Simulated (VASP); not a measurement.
# Lattice of TiNCl, functional by functional, part 2 of 3

Which functional gives which lattice for TiNCl? The starting structure is a measured crystal structure from the Crystallography Open Database. The first relaxation on each setting starts from this cell expanded by 3 % in volume.

VASP 6.6.1.

Results so far: PBEsol 17.19 Å³ an atom; LDA 15.75 Å³ an atom.

**4. Relaxation with PBE**

Level of this step: PBE; plane waves and PAW (Ti_sv, Cl, N) (VASP).

PBE, the usual starting point, adds the gradient of the density. This run starts from the cell of an earlier relaxation, which isn't shown; the restart sets up the plane waves anew.

File INCAR:

```
SYSTEM = TiNCl
PREC = Accurate
ENCUT = 520
EDIFF = 1E-06
NELM = 100
ISMEAR = 0
SIGMA = 0.03
LREAL = .FALSE.
ALGO = Normal
GGA = PE
NBANDS = 30
LORBIT = 11
LWAVE = .FALSE.
LCHARG = .FALSE.
KPAR = 4
IBRION = 2
NSW = 50
ISIF = 3
EDIFFG = -0.004
```

File POSCAR:

```
TiNCl
1.0
    3.2752342674      0.0000000000      0.0000000000
    0.0000000000      3.9607838816      0.0000000000
    0.0000000000      0.0000000000      8.4362932617
Ti Cl N
2 2 2
Direct
    0.5000000000      0.0000000000      0.9087143517
    0.0000000000      0.5000000000      0.0912856483
    0.0000000000      0.0000000000      0.6904249647
    0.5000000000      0.5000000000      0.3095750353
    0.0000000000      0.0000000000      0.0448546901
    0.5000000000      0.5000000000      0.9551453099
```

File KPOINTS:

```
Automatic mesh
0
Gamma
6 6 4
0 0 0
```

PAW data sets: Ti_sv, Cl and N (PBE family, release 64).

Command:

```sh
$ mpirun -np 4 vasp_std
```

The program printed:

```text
[banner, memory and clock lines left out]
running    4 mpi-ranks, on    1 nodes
[...]
LDA part: xc-table for (Slater+PW92), standard interpolation
 POSCAR, INCAR and KPOINTS ok, starting setup
[...]
entering main loop
       N       E                     dE             d eps       ncg     rms          rms(c)
DAV:   1     0.596538852933E+03    0.59654E+03   -0.23479E+04  2880   0.167E+03
DAV:   2     0.405342208254E+02   -0.55600E+03   -0.53373E+03  3110   0.489E+02
DAV:   3    -0.526276342374E+02   -0.93162E+02   -0.90357E+02  4830   0.173E+02
DAV:   4    -0.593887185125E+02   -0.67611E+01   -0.67481E+01  4312   0.450E+01
[...]
DAV:  14    -0.453608845093E+02    0.14093E-05   -0.70680E-05  4048   0.621E-02    0.766E-03
DAV:  15    -0.453608876078E+02   -0.30985E-05   -0.10986E-05  3144   0.226E-02    0.582E-03
DAV:  16    -0.453608875444E+02    0.63338E-07   -0.39194E-06  2920   0.161E-02
   1 F= -.45360888E+02 E0= -.45360888E+02  d E =-.453609E+02
[... from here on, the cycles between the ionic steps are left out ...]
   2 F= -.45360951E+02 E0= -.45360951E+02  d E =-.639344E-04
   4 F= -.45361036E+02 E0= -.45361036E+02  d E =-.822267E-04
   7 F= -.45361281E+02 E0= -.45361281E+02  d E =-.159914E-03
  10 F= -.45361472E+02 E0= -.45361472E+02  d E =-.351079E-03
  13 F= -.45362214E+02 E0= -.45362214E+02  d E =-.741832E-03
  16 F= -.45362295E+02 E0= -.45362295E+02  d E =-.823142E-03
  19 F= -.45362443E+02 E0= -.45362443E+02  d E =-.147784E-03
  22 F= -.45362603E+02 E0= -.45362603E+02  d E =-.158593E-03
  25 F= -.45362615E+02 E0= -.45362615E+02  d E =-.170228E-03
  28 F= -.45362616E+02 E0= -.45362616E+02  d E =-.170939E-03
  31 F= -.45362663E+02 E0= -.45362663E+02  d E =-.471318E-04
  34 F= -.45362682E+02 E0= -.45362682E+02  d E =-.187004E-04
  37 F= -.45362684E+02 E0= -.45362684E+02  d E =-.203072E-04
  40 F= -.45362685E+02 E0= -.45362685E+02  d E =-.450156E-06
  41 F= -.45362693E+02 E0= -.45362693E+02  d E =-.801768E-05
  42 F= -.45362695E+02 E0= -.45362695E+02  d E =-.106904E-04
[...]
reached required accuracy - stopping structural energy minimisation
```

Wall time 9.8 min (4 MPI ranks of Intel Xeon Platinum 8259CL at 2.50GHz (Skylake/Cascade Lake), shared host); peak memory 1.2 GiB; 39 min of CPU time.

OUTCAR, selected parts (step 4):

```text
  Total        0.0077060     -0.0003441      0.0112826      0.0000000      0.0000000      0.0000000
  in kB        0.1104330     -0.0049310      0.1616884      0.0000000      0.0000000      0.0000000
  external PRESSURE =       0.0890634 kB  Pullay stress =       0.0000000 kB

 POSITION                                       TOTAL-FORCE (eV/Angst)
 -----------------------------------------------------------------------------------
      1.63728      0.00000      7.84937         0.000000      0.000000     -0.003243
      0.00000      1.98040      0.77055         0.000000      0.000000      0.003243
      0.00000      0.00000      6.00670         0.000000      0.000000      0.001814
      1.63728      1.98040      2.61322         0.000000      0.000000     -0.001814
      0.00000      0.00000      0.37848         0.000000      0.000000     -0.002712
      1.63728      1.98040      8.24144         0.000000      0.000000      0.002712
 -----------------------------------------------------------------------------------
    total drift:                                0.000000     -0.000000      0.000000

  FREE ENERGIE OF THE ION-ELECTRON SYSTEM (eV)
  ---------------------------------------------------
  free  energy   TOTEN  =       -45.3626954362 eV

  energy  without entropy=      -45.3626954362  energy(sigma->0) =      -45.36269544

[... 2 parts as in an earlier step ...]

[... 2 further parts left out ...]
[key lines of the parts left out:]
E-fermi :   2.9461
```

With PBE the relaxed cell holds 18.633 Å³ an atom, +11.70 % against the measured cell, with a = 3.275 Å, b = 3.961 Å and c = 8.620 Å. That is +8.43 % from PBEsol.

**5. Relaxation with PBEsol + D3(BJ)**

D3 with Becke-Johnson damping keeps a finite attraction at short range. This run starts from the cell of an earlier relaxation, which isn't shown; the restart sets up the plane waves anew.

Changes to INCAR since step 4:

```diff
@@ -9,3 +9,4 @@
 ALGO = Normal
-GGA = PE
+GGA = PS
+IVDW = 12
 NBANDS = 30
```

File POSCAR:

```
TiNCl
1.0
    3.2117405410      0.0000000000      0.0000000000
    0.0000000000      3.9099454644      0.0000000000
    0.0000000000      0.0000000000      7.4378884762
Ti Cl N
2 2 2
Direct
    0.5000000000      0.0000000000      0.8978898949
    0.0000000000      0.5000000000      0.1021101051
    0.0000000000      0.0000000000      0.6547149658
    0.5000000000      0.5000000000      0.3452850342
    0.0000000000      0.0000000000      0.0536044624
    0.5000000000      0.5000000000      0.9463955376
```

KPOINTS is that of step 4.

Command:

```sh
$ mpirun -np 4 vasp_std
```

The program printed:

```text
[banner, memory and clock lines left out]
running    4 mpi-ranks, on    1 nodes
[...]
[... a notice as in an earlier step ...]

 LDA part: xc-table for (Slater+PW92), standard interpolation
 POSCAR, INCAR and KPOINTS ok, starting setup
[...]
entering main loop
       N       E                     dE             d eps       ncg     rms          rms(c)
DAV:   1     0.598598362565E+03    0.59860E+03   -0.23536E+04  2880   0.172E+03
DAV:   2     0.400820011383E+02   -0.55852E+03   -0.53635E+03  3026   0.506E+02
DAV:   3    -0.541669712601E+02   -0.94249E+02   -0.90839E+02  4872   0.177E+02
DAV:   4    -0.607808278972E+02   -0.66139E+01   -0.66003E+01  4204   0.457E+01
[...]
DAV:  14    -0.475872145349E+02    0.15855E-05   -0.20931E-05  4142   0.383E-02    0.103E-02
DAV:  15    -0.475872162438E+02   -0.17089E-05   -0.76677E-06  3286   0.198E-02    0.270E-03
DAV:  16    -0.475872166629E+02   -0.41905E-06   -0.67358E-07  1446   0.749E-03
   1 F= -.49052842E+02 E0= -.49052842E+02  d E =-.490528E+02
[...]
reached required accuracy - stopping structural energy minimisation
```

The job ended after 29 s (4 MPI ranks; peak memory 1.1 GiB).

OUTCAR, selected parts (step 5):

```text
 Edisp (eV)   -1.46563

  Total       0.00636     0.00689    -0.01055     0.00000     0.00000     0.00000
  in kB       0.10910     0.11819    -0.18105     0.00000     0.00000     0.00000
  external pressure =        0.02 kB  Pullay stress =        0.00 kB

 POSITION                                       TOTAL-FORCE (eV/Angst)
 -----------------------------------------------------------------------------------
      1.60587      0.00000      6.67840         0.000000      0.000000     -0.001315
      0.00000      1.95497      0.75948         0.000000      0.000000      0.001315
      0.00000      0.00000      4.86970         0.000000      0.000000      0.001858
      1.60587      1.95497      2.56819         0.000000      0.000000     -0.001858
      0.00000      0.00000      0.39870         0.000000      0.000000      0.000312
      1.60587      1.95497      7.03918         0.000000      0.000000     -0.000312
 -----------------------------------------------------------------------------------
    total drift:                                0.000000      0.000000      0.000000

  FREE ENERGIE OF THE ION-ELECTRON SYSTEM (eV)
  ---------------------------------------------------
  free  energy   TOTEN  =       -49.0528418920 eV

  energy  without entropy=      -49.0528418920  energy(sigma->0) =      -49.05284189

[... 2 parts as in an earlier step ...]

[... 2 further parts left out ...]
[key lines of the parts left out:]
E-fermi :   4.6843
```

With PBEsol + D3(BJ) the relaxed cell holds 15.567 Å³ an atom, -6.68 % against the measured cell, with a = 3.212 Å, b = 3.910 Å and c = 7.438 Å. That is -9.42 % from PBEsol.

**6. Relaxation with r2SCAN**

r2SCAN adds the kinetic-energy density, costs more than a GGA and is run with LASPH.

Changes to INCAR since step 5:

```diff
@@ -9,4 +9,4 @@
 ALGO = Normal
-GGA = PS
-IVDW = 12
+METAGGA = R2SCAN
+LASPH = .TRUE.
 NBANDS = 30
```

File POSCAR:

```
TiNCl
1.0
    3.2902595237      0.0000000000      0.0000000000
    0.0000000000      3.9759827333      0.0000000000
    0.0000000000      0.0000000000      7.8802624505
Ti Cl N
2 2 2
Direct
    0.5000000000      0.0000000000      0.9000000000
    0.0000000000      0.5000000000      0.1000000000
    0.0000000000      0.0000000000      0.6700000000
    0.5000000000      0.5000000000      0.3300000000
    0.0000000000      0.0000000000      0.0500000000
    0.5000000000      0.5000000000      0.9500000000
```

KPOINTS is that of step 5.

Command:

```sh
$ mpirun -np 4 vasp_std
```

The program printed:

```text
[banner, memory and clock lines left out]
running    4 mpi-ranks, on    1 nodes
[...]
[... a notice as in an earlier step ...]

 LDA part: xc-table for (None), standard interpolation
 POSCAR, INCAR and KPOINTS ok, starting setup
[...]
entering main loop
       N       E                     dE             d eps       ncg     rms          rms(c)
DAV:   1     0.580978933365E+03    0.58098E+03   -0.23785E+04  2880   0.172E+03
DAV:   2     0.869332157459E+01   -0.57229E+03   -0.54985E+03  3072   0.508E+02
DAV:   3    -0.866963185960E+02   -0.95390E+02   -0.92014E+02  4842   0.179E+02
DAV:   4    -0.940600309623E+02   -0.73637E+01   -0.73484E+01  4332   0.467E+01
[...]
DAV:  15    -0.672072472213E+02    0.67039E-06   -0.33718E-05  3990   0.408E-02    0.777E-03
DAV:  16    -0.672072461974E+02    0.10239E-05   -0.29018E-06  2486   0.154E-02    0.115E-03
DAV:  17    -0.672072466508E+02   -0.45346E-06   -0.40347E-07  1440   0.623E-03
   1 F= -.67207247E+02 E0= -.67207247E+02  d E =-.672072E+02
[...]
5 F= -.67241573E+02 E0= -.67241573E+02  d E =-.135049E-02
   6 F= -.67242378E+02 E0= -.67242378E+02  d E =-.804655E-03
   7 F= -.67242425E+02 E0= -.67242425E+02  d E =-.851685E-03
   8 F= -.67242570E+02 E0= -.67242570E+02  d E =-.996709E-03
   9 F= -.67243314E+02 E0= -.67243314E+02  d E =-.744037E-03
  10 F= -.67243625E+02 E0= -.67243625E+02  d E =-.105519E-02
  11 F= -.67243786E+02 E0= -.67243786E+02  d E =-.161432E-03
  12 F= -.67243848E+02 E0= -.67243848E+02  d E =-.222997E-03
  13 F= -.67244288E+02 E0= -.67244288E+02  d E =-.440326E-03
  14 F= -.67244761E+02 E0= -.67244761E+02  d E =-.912971E-03
  15 F= -.67244926E+02 E0= -.67244926E+02  d E =-.164980E-03
  16 F= -.67245095E+02 E0= -.67245095E+02  d E =-.333748E-03
  17 F= -.67245216E+02 E0= -.67245216E+02  d E =-.121732E-03
  18 F= -.67245272E+02 E0= -.67245272E+02  d E =-.176967E-03
  19 F= -.67245282E+02 E0= -.67245282E+02  d E =-.187092E-03
  20 F= -.67245281E+02 E0= -.67245281E+02  d E =-.186536E-03
  21 F= -.67245302E+02 E0= -.67245302E+02  d E =-.204477E-04
[...]
hard stop encountered!  aborting job ...
[...]
|     The electronic self-consistency was not achieved in the given           |
[...]
soft stop encountered!  aborting job ...
  22 F= -.67245284E+02 E0= -.67245284E+02  d E =-.383189E-36
 deleting file STOPCAR
```

The job ended after 20 min (4 MPI ranks; peak memory 1.2 GiB).

The run was stopped at its time limit, after 22 ionic steps.

**7. Relaxation with PBEsol+U (Ti d 4 eV)**

The U is chosen by hand, not computed for this crystal, and pushes the named shell towards whole occupations. This run starts from the cell of an earlier relaxation, which isn't shown and hadn't converged.

Changes to INCAR since step 6:

```diff
@@ -9,5 +9,12 @@
 ALGO = Normal
-METAGGA = R2SCAN
+GGA = PS
+NBANDS = 30
+LDAU = .TRUE.
+LDAUTYPE = 2
+LDAUL = 2 -1 -1
+LDAUU = 4 0 0
+LDAUJ = 0 0 0
+LDAUPRINT = 1
 LASPH = .TRUE.
-NBANDS = 30
+LMAXMIX = 4
 LORBIT = 11
```

File POSCAR:

```
TiNCl
1.0
    3.2682853878      0.0000000000      0.0000000000
    0.0000000000      3.9723129980      0.0000000000
    0.0000000000      0.0000000000      8.1372202334
Ti Cl N
2 2 2
Direct
    0.5000000000      0.0000000000      0.9037553499
    0.0000000000      0.5000000000      0.0962446501
    0.0000000000      0.0000000000      0.6788481939
    0.5000000000      0.5000000000      0.3211518061
    0.0000000000      0.0000000000      0.0490460521
    0.5000000000      0.5000000000      0.9509539479
```

KPOINTS is that of step 6.

Command:

```sh
$ mpirun -np 4 vasp_std
```

The program printed:

```text
[... set-up lines as in an earlier step ...]
 entering main loop
       N       E                     dE             d eps       ncg     rms          rms(c)
DAV:   1     0.604624488044E+03    0.60462E+03   -0.23353E+04  2880   0.168E+03
DAV:   2     0.389589854393E+02   -0.56567E+03   -0.54351E+03  3134   0.496E+02
DAV:   3    -0.509901979461E+02   -0.89949E+02   -0.87832E+02  4724   0.174E+02
DAV:   4    -0.574200316721E+02   -0.64298E+01   -0.64191E+01  4294   0.443E+01
[...]
DAV:  15    -0.419674398647E+02   -0.25127E-05   -0.11074E-05  3588   0.274E-02    0.523E-03
DAV:  16    -0.419674415047E+02   -0.16400E-05   -0.32517E-06  2500   0.991E-03    0.259E-03
DAV:  17    -0.419674416316E+02   -0.12683E-06   -0.50629E-07  1458   0.584E-03
   1 F= -.41967442E+02 E0= -.41967442E+02  d E =-.419674E+02
[... from here on, the cycles between the ionic steps are left out ...]
   2 F= -.41967457E+02 E0= -.41967457E+02  d E =-.155860E-04
   3 F= -.41967458E+02 E0= -.41967458E+02  d E =-.158975E-04
   4 F= -.41967473E+02 E0= -.41967473E+02  d E =-.151769E-04
   5 F= -.41967478E+02 E0= -.41967478E+02  d E =-.200742E-04
   6 F= -.41967488E+02 E0= -.41967488E+02  d E =-.997964E-05
   7 F= -.41967510E+02 E0= -.41967510E+02  d E =-.323294E-04
   8 F= -.41967529E+02 E0= -.41967529E+02  d E =-.513188E-04
   9 F= -.41967535E+02 E0= -.41967535E+02  d E =-.574466E-05
  10 F= -.41967551E+02 E0= -.41967551E+02  d E =-.218572E-04
  11 F= -.41967580E+02 E0= -.41967580E+02  d E =-.510820E-04
  12 F= -.41967629E+02 E0= -.41967629E+02  d E =-.996238E-04
  13 F= -.41967687E+02 E0= -.41967687E+02  d E =-.158018E-03
  14 F= -.41967658E+02 E0= -.41967658E+02  d E =-.128737E-03
  15 F= -.41967694E+02 E0= -.41967694E+02  d E =-.165491E-03
  16 F= -.41967697E+02 E0= -.41967697E+02  d E =-.168497E-03
  17 F= -.41967755E+02 E0= -.41967755E+02  d E =-.574890E-04
  18 F= -.41967755E+02 E0= -.41967755E+02  d E =-.577882E-04
  19 F= -.41967754E+02 E0= -.41967754E+02  d E =-.561644E-04
  20 F= -.41967754E+02 E0= -.41967754E+02  d E =-.564888E-04
  21 F= -.41967755E+02 E0= -.41967755E+02  d E =-.573190E-04
  22 F= -.41967755E+02 E0= -.41967755E+02  d E =-.575499E-04
  23 F= -.41967759E+02 E0= -.41967759E+02  d E =-.390675E-05
 trial-energy change:   -0.000004  1 .order   -0.000004   -0.000006   -0.000002
 step:   0.8423(harm=  0.8423)  dis= 0.00019  next Energy=   -41.967760 (dE=-0.492E-05)
 reached required accuracy - stopping structural energy minimisation
```

Elapsed: 5.3 min, on 4 MPI ranks; peak memory 1.2 GiB.

[end of part 2 of 3]

[Lines on the potential files, build, host, timing and source positions are cut from VASP's logs without a mark.]

[Logs are printed without paths, hosts, clocks, repeated set-up lines and the standing remarks that a program may print on its own settings, such as how far it seeks lower states.]

[Hosts, paths, dates, database ids (printed as entryN), source tags and the programs' standing remarks are cut or masked in the printed files.]
